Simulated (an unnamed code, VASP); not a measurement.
# Cross-check of Hf (Hafnium) between VASP and the unnamed code, part 2 of 2

Aim: how closely do two programs agree when they are given the same cell, functional and k mesh? The cell is taken from a series of runs on this material, whose earlier steps may have relaxed, scaled, displaced or heated it; both programs get it as it stands.

VASP 6.6.1 and the unnamed code.

So far: The structure; the unnamed code: zone-centre phonons, LDA.

## 3. VASP: zone-centre phonons, LDA

Level of this step: LDA; plane waves and PAW (Hf_pv) (VASP).

The same cell, functional (in two slightly different forms), mesh and smearing now go to VASP, with its own data sets.

Lines of VASP's logs that name or quote its potential files are left out.

File INCAR:

```
SYSTEM = Hf
PREC = Accurate
ENCUT = 500
EDIFF = 1E-08
NELM = 120
ISMEAR = 1
SIGMA = 0.2
LREAL = .FALSE.
ALGO = Normal
GGA = CA
NBANDS = 16
LASPH = .TRUE.
LORBIT = 11
LWAVE = .FALSE.
LCHARG = .FALSE.
ISIF = 2
IBRION = 8
GGA_COMPAT = .FALSE.
KPAR = 2
```

File POSCAR:

```
Hf
1.0
    3.1533571184      0.0000000000      0.0000000000
   -1.5766785592      2.7308873718      0.0000000000
    0.0000000000      0.0000000000      4.9825025421
Hf
2
Direct
    0.3333333333      0.6666666667      0.2500000000
    0.6666666667      0.3333333333      0.7500000000
```

File KPOINTS:

```
Automatic mesh
0
Gamma
15 15 8
0 0 0
```

The projector-augmented-wave data sets are Hf_pv (LDA family, release 64).

Command:

```
$ mpirun -np 2 vasp_std
```

Numbers of over 12 decimals in the logs are rounded to 6 here.

The log of the run:

```text
[banner, memory and clock lines left out]
running    2 mpi-ranks, on    1 nodes
 distrk:  each k-point on    1 cores,    2 groups
 distr:  one band on    1 cores,    1 groups

 POSCAR found type information on POSCAR Hf
 POSCAR found :  1 types and       2 ions
 LDA part: xc-table for (Slater(with rela. corr.)+CA(PZ))
 , standard interpolation
 POSCAR, INCAR and KPOINTS ok, starting setup
 FFT: planning ... GRIDC
 FFT: planning ... GRID_SOFT
 FFT: planning ... GRID
 WAVECAR not read
 entering main loop
       N       E                     dE             d eps       ncg     rms          rms(c)
DAV:   1     0.465725192084E+02    0.46573E+02   -0.11341E+04  4336   0.116E+03
DAV:   2    -0.205352985860E+02   -0.67108E+02   -0.65747E+02  5672   0.251E+02
DAV:   3    -0.221031119441E+02   -0.15678E+01   -0.15564E+01  5880   0.264E+01
DAV:   4    -0.221143725001E+02   -0.11261E-01   -0.11255E-01  5144   0.270E+00
DAV:   5    -0.221145129110E+02   -0.14041E-03   -0.14040E-03  5752   0.248E-01    0.669E+01
DAV:   6    -0.215748911396E+02    0.53962E+00   -0.47689E-01  5232   0.453E+00    0.393E+01
DAV:   7    -0.213851951583E+02    0.18970E+00   -0.75629E-01  5280   0.548E+00    0.187E+00
DAV:   8    -0.213759460864E+02    0.92491E-02   -0.46483E-02  4936   0.150E+00    0.341E-01
DAV:   9    -0.213760281525E+02   -0.82066E-04   -0.99090E-04  5904   0.230E-01    0.179E-01
DAV:  10    -0.213760235293E+02    0.46231E-05   -0.43573E-05  5080   0.474E-02    0.186E-01
DAV:  11    -0.213760208171E+02    0.27122E-05   -0.40599E-06  5944   0.130E-02    0.116E-02
DAV:  12    -0.213760207736E+02    0.43530E-07   -0.40803E-07  4920   0.434E-03    0.669E-03
DAV:  13    -0.213760207607E+02    0.12890E-07   -0.23719E-08  4544   0.114E-03    0.139E-03
DAV:  14    -0.213760207615E+02   -0.76466E-09   -0.18235E-09  2984   0.358E-04
   1 F= -.21376021E+02 E0= -.21377254E+02  d E =0.370089E-02
 Linear response reoptimize wavefunctions to high precision
DAV:   1    -0.213760207613E+02    0.15143E-09   -0.30171E-10  3304   0.139E-04
DAV:   2    -0.213760207613E+02   -0.19782E-10   -0.55026E-11  2640   0.617E-05
 Linear response DOF=           2
 Linear response progress:
  Degree of freedom:   1/  2
       N       E                     dE             d eps       ncg     rms          rms(c)
RMM:   1    -0.198659899712E+00   -0.19866E+00    0.45853E+00 18606   0.118E+01
RMM:   2    -0.203930910572E+00   -0.52710E-02   -0.37555E-02 27694   0.120E+00    0.601E-01
RMM:   3    -0.203199076764E+00    0.73183E-03   -0.43322E-03 34901   0.255E-01    0.122E-01
RMM:   4    -0.202859403633E+00    0.33967E-03   -0.48341E-04 41205   0.881E-02    0.192E-01
RMM:   5    -0.202483223762E+00    0.37618E-03   -0.43113E-05 38101   0.355E-02    0.145E-02
RMM:   6    -0.202395028925E+00    0.88195E-04   -0.48606E-05 42583   0.138E-02    0.306E-02
RMM:   7    -0.202402141607E+00   -0.71127E-05   -0.49253E-05 38334   0.550E-03    0.302E-02
RMM:   8    -0.202393563998E+00    0.85776E-05   -0.16290E-05 38702   0.191E-03    0.138E-02
RMM:   9    -0.202392355446E+00    0.12086E-05   -0.12647E-05 41279   0.816E-04    0.673E-03
RMM:  10    -0.202392346242E+00    0.92037E-08   -0.68933E-06 41824   0.390E-04    0.876E-04
RMM:  11    -0.202392141276E+00    0.20497E-06   -0.40037E-06 41648   0.225E-04    0.578E-04
RMM:  12    -0.202392133108E+00    0.81686E-08   -0.21326E-06 41612   0.896E-05    0.236E-05
RMM:  13    -0.202392165837E+00   -0.32729E-07   -0.12599E-06 40724   0.470E-05    0.108E-04
RMM:  14    -0.202392170025E+00   -0.41876E-08   -0.60285E-07 36434   0.321E-05    0.369E-06
RMM:  15    -0.202392177060E+00   -0.70356E-08   -0.34268E-07 34894   0.258E-05    0.275E-05
RMM:  16    -0.202392180469E+00   -0.34091E-08   -0.17802E-07 29365   0.224E-05    0.724E-06
RMM:  17    -0.202392183622E+00   -0.31530E-08   -0.10030E-07 27692   0.207E-05    0.887E-07
RMM:  18    -0.202392184749E+00   -0.11267E-08   -0.56238E-08 24537   0.197E-05    0.198E-06
 first order change of Fermi-energy  -0.31539E-05
 force on displaced ion       1 direction 1 :  -1.802  -0.000   0.000
 Linear response progress:
  Degree of freedom:   2/  2
       N       E                     dE             d eps       ncg     rms          rms(c)
RMM:   1    -0.240304064955E+00   -0.24030E+00    0.48564E+00  6442   0.122E+01
RMM:   2    -0.250576303525E+00   -0.10272E-01   -0.43383E-02  9544   0.124E+00    0.740E-01
RMM:   3    -0.249858817469E+00    0.71749E-03   -0.33680E-03 11187   0.275E-01    0.208E-01
RMM:   4    -0.249716773374E+00    0.14204E-03   -0.55807E-04 13262   0.940E-02    0.205E-01
RMM:   5    -0.249447973203E+00    0.26880E-03    0.29087E-05 13079   0.421E-02    0.489E-02
RMM:   6    -0.249373154618E+00    0.74819E-04   -0.17168E-05 11334   0.180E-02    0.459E-02
RMM:   7    -0.249390386629E+00   -0.17232E-04   -0.17176E-05 12523   0.638E-03    0.186E-02
RMM:   8    -0.249394419500E+00   -0.40329E-05    0.13204E-05 13301   0.315E-03    0.333E-03
RMM:   9    -0.249387821844E+00    0.65977E-05   -0.42664E-06 13691   0.166E-03    0.176E-03
RMM:  10    -0.249387557090E+00    0.26475E-06   -0.47290E-06 13028   0.518E-04    0.479E-04
RMM:  11    -0.249387407911E+00    0.14918E-06   -0.39256E-06 13781   0.211E-04    0.116E-04
RMM:  12    -0.249387337177E+00    0.70734E-07   -0.40785E-06 13934   0.746E-05    0.517E-05
RMM:  13    -0.249387120831E+00    0.21635E-06   -0.22395E-06 13232   0.469E-05    0.213E-05
RMM:  14    -0.249387052501E+00    0.68329E-07   -0.14229E-06 13862   0.302E-05    0.691E-06
[...]
RMM:  20    -0.249387004750E+00    0.65645E-08   -0.77975E-07  7098   0.161E-05    0.239E-07
RMM:  21    -0.249387008498E+00   -0.37485E-08   -0.81197E-07  6752   0.160E-05    0.145E-07
RMM:  22    -0.249387006490E+00    0.20085E-08   -0.79551E-07  6305   0.159E-05    0.162E-07
RMM:  23    -0.249387005798E+00    0.69207E-09   -0.78472E-07  6075   0.159E-05    0.106E-07
RMM:  24    -0.249387006012E+00   -0.21390E-09   -0.78488E-07  5763   0.159E-05    0.134E-07
RMM:  25    -0.249387004686E+00    0.13251E-08   -0.76939E-07  5503   0.158E-05    0.116E-07
RMM:  26    -0.249387004189E+00    0.49706E-09   -0.77110E-07  5409   0.158E-05    0.106E-07
RMM:  27    -0.249387004009E+00    0.17987E-09   -0.76415E-07  5193   0.158E-05    0.119E-07
 first order change of Fermi-energy  -0.16211E-03
 force on displaced ion       1 direction 3 :   0.000  -0.000  -3.423
 Linear response finished
```

From OUTCAR (step 3):

```text
ion  position               nearest neighbor table
   1  0.333  0.667  0.250-   2 3.09   2 3.09   2 3.09   2 3.09   2 3.09   2 3.09
   2  0.667  0.333  0.750-   1 3.09   1 3.09   1 3.09   1 3.09   1 3.09   1 3.09

  LATTYP: Found a hexagonal cell.
 ALAT       =     3.1533571184
 C/A-ratio  =     1.5800628838

 Subroutine GETGRP returns: Found 24 space group operations
 (whereof 12 operations were pure point group operations)

The static configuration has the point symmetry D_3d.
 The point group associated with its full space group is D_6h.

 Found    135 irreducible k-points:

   k-points           NKPTS =    135   k-points in BZ     NKDIM =    135   number of bands    NBANDS=     16

   dimension x,y,z NGX =    24 NGY =   24 NGZ =   36
   dimension x,y,z NGXF=    48 NGYF=   48 NGZF=   72

   ENCUT  =  500.0 eV  36.75 Ry    6.06 a.u.   5.75  5.75  9.08*2*pi/ulx,y,z

   NELECT =      20.0000    total number of electrons

 k-points in reciprocal lattice and weights: Automatic mesh
   0.00000000  0.00000000  0.00000000       0.001
   0.06666667  0.00000000  0.00000000       0.003
   0.13333333 -0.00000000  0.00000000       0.003
   0.20000000  0.00000000  0.00000000       0.003
   0.26666667 -0.00000000  0.00000000       0.003
   0.33333333  0.00000000  0.00000000       0.003
   0.40000000  0.00000000  0.00000000       0.003
   0.46666667  0.00000000  0.00000000       0.003
   0.06666667  0.06666667  0.00000000       0.003
[...]
0.33333333  0.26666667  0.50000000       0.007
   0.33333333  0.33333333  0.50000000       0.001

 average (electrostatic) potential at core
       1 -37.2581       2 -37.2581

  Total       -0.8888602     -0.8888602     -0.8998423      0.0000000     -0.0000000      0.0000000
  in kB      -33.1909421    -33.1909421    -33.6010241      0.0000000     -0.0000000      0.0000000
  external PRESSURE =     -33.3276361 kB  Pullay stress =       0.0000000 kB

  energy-cutoff  :      500.00
  volume of cell :       42.91
      direct lattice vectors                 reciprocal lattice vectors
     3.153357118  0.000000000  0.000000000     0.317122344  0.183090671  0.000000000
    -1.576678559  2.730887372  0.000000000     0.000000000  0.366181341  0.000000000
     0.000000000  0.000000000  4.982502542     0.000000000  0.000000000  0.200702356

 POSITION                                       TOTAL-FORCE (eV/Angst)
 -----------------------------------------------------------------------------------
     -0.00000      1.82059      1.24563        -0.000000     -0.000000      0.000000
      1.57668      0.91030      3.73688         0.000000      0.000000      0.000000
 -----------------------------------------------------------------------------------
    total drift:                               -0.000000      0.000000     -0.000000

 Eigenvectors and eigenvalues of the dynamical matrix
 ----------------------------------------------------

   1 f  =    3.061765 THz    19.237638 2PiTHz  102.129494 cm-1    12.662438 meV
             X         Y         Z           dx          dy          dz
     -0.000000  1.820592  1.245626     0.000000    0.000000   -0.707107
      1.576679  0.910296  3.736877     0.000000    0.000000    0.707107

   2 f  =    2.221258 THz    13.956574 2PiTHz   74.093181 cm-1     9.186380 meV
             X         Y         Z           dx          dy          dz
     -0.000000  1.820592  1.245626    -0.000001    0.707107    0.000000
      1.576679  0.910296  3.736877     0.000001   -0.707107    0.000000

   3 f  =    2.221258 THz    13.956574 2PiTHz   74.093181 cm-1     9.186380 meV
             X         Y         Z           dx          dy          dz
     -0.000000  1.820592  1.245626    -0.707107   -0.000001    0.000000
      1.576679  0.910296  3.736877     0.707107    0.000001    0.000000

   4 f  =    0.000000 THz     0.000000 2PiTHz    0.000000 cm-1     0.000000 meV
             X         Y         Z           dx          dy          dz
     -0.000000  1.820592  1.245626     0.000000    0.000000    0.707107
      1.576679  0.910296  3.736877     0.000000    0.000000    0.707107

   5 f/i=    0.000000 THz     0.000000 2PiTHz    0.000001 cm-1     0.000000 meV
             X         Y         Z           dx          dy          dz
     -0.000000  1.820592  1.245626     0.083160    0.702200    0.000000
      1.576679  0.910296  3.736877     0.083160    0.702200    0.000000

   6 f/i=    0.000000 THz     0.000000 2PiTHz    0.000002 cm-1     0.000000 meV
             X         Y         Z           dx          dy          dz
     -0.000000  1.820592  1.245626     0.702200   -0.083160    0.000000
      1.576679  0.910296  3.736877     0.702200   -0.083160    0.000000

 ELASTIC MODULI CONTR FROM IONIC RELAXATION (kBar)
 Direction    XX          YY          ZZ          XY          YZ          ZX
 --------------------------------------------------------------------------------
 XX        -123.0381    123.0381      0.0000     -0.0000      0.0000     -0.0000
 YY         123.0381   -123.0381     -0.0000      0.0000     -0.0000      0.0000
 ZZ           0.0000     -0.0000     -0.0000      0.0000     -0.0000      0.0000
 XY          -0.0000      0.0000      0.0000   -123.0381      0.0000     -0.0000
 YZ           0.0000     -0.0000     -0.0000      0.0000     -0.0000      0.0000
 ZX          -0.0000      0.0000      0.0000     -0.0000      0.0000     -0.0000
 --------------------------------------------------------------------------------
```

Energies printed during the response cycles are not total energies of the cell. Harder data sets than Hf_pv exist (the GW ones), and pressures, volumes and forces can shift noticeably with them.

## 4. Comparison

Known differences besides the potentials themselves: the two LDA forms differ slightly; VASP's run holds the zone centre alone; the data sets hold 52 valence electrons in the unnamed code (on its PAW soft_1 files) and 20 in VASP; the cutoff is 420 eV in the unnamed code and 500 eV in VASP; VASP's log shows a relativistic correction to its local exchange, the unnamed code's none. Total energies have different zeros and are not compared.

Compared:

```csv
quantity,unnamed code,VASP,difference
optical mode 1 to 2 (cm⁻¹),74.7,74.1,+0.82 %
optical mode 3 (cm⁻¹),101.6,102.1,-0.56 %
```

Modes are paired by rising frequency, not by their patterns, so a pair may set unlike modes beside each other; they are those without the splitting of longitudinal modes.

## 5. Outcome

| Quantity | Value |
| --- | --- |
| r.m.s. difference of the optical zone-centre modes, each program's sorted by frequency (zone-centre phonons, LDA) | 0.59 cm⁻¹ |
| difference in optical mode 1 to 2 (zone-centre phonons, LDA) | +0.8 % |

The r.m.s. difference of the optical zone-centre modes, each program's sorted by frequency is 0.59 cm⁻¹ (zone-centre phonons, LDA). The data sets hold unlike numbers of valence electrons (52 in the unnamed code and 20 in VASP), so part of the differences may come from the potentials. Among the rows given in per cent, the largest difference of the zone-centre phonons, LDA pair is in optical mode 1 to 2, +0.8 %. Such differences can come from data sets, numerical settings and the points named under the comparisons, not from the functional's error against experiment.

[Lines on the potential files, build, host, timing and source positions are cut from VASP's logs without a mark.]

[Logs are printed without paths, hosts, clocks, repeated set-up lines and the standing remarks that a program may print on its own settings, such as how far it seeks lower states.]

[Hosts, paths, dates, database ids (printed as entryN), source tags and the programs' standing remarks are cut or masked in the printed files.]

[VASP runs that did not converge can be left out without a line of their own.]
